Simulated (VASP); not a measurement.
Energy against volume of BaZrO3 (cubic perovskite). These are SCAN meta-GGA, VASP's PBE PAW potentials (set 64) (plane waves; VASP) values and carry that method's errors.

```tsv
V (Å³/atom)	E (eV/atom)
14.011	-21.37260
14.458	-21.39663
14.905	-21.40436
15.352	-21.39820
15.799	-21.38024
```

Task: Fit a third-order Birch-Murnaghan equation of state.

Result: 
```
Property                                         Value
---------------------------------------  -------------
volume per atom                          14.92 Å³/atom
bulk modulus                                   165 GPa
pressure derivative of the bulk modulus           4.38
lattice constant a                            421.0 pm
```

Measured: bulk modulus 189 GPa (computed value off by -12.9 %), as given by M. Sepliarsky et al., Physical Review B (2023), arXiv:2212.03924; a 4.191 Å (computed value off by +0.5 %), as given by Evaestov et al., (2010), arXiv:1010.1170. The calculation is for a static lattice, while the measured bulk modulus, a hold thermal and zero-point effects, which are part of the difference.

The compound is BaZrO3 in the cubic perovskite structure. It was relaxed first.
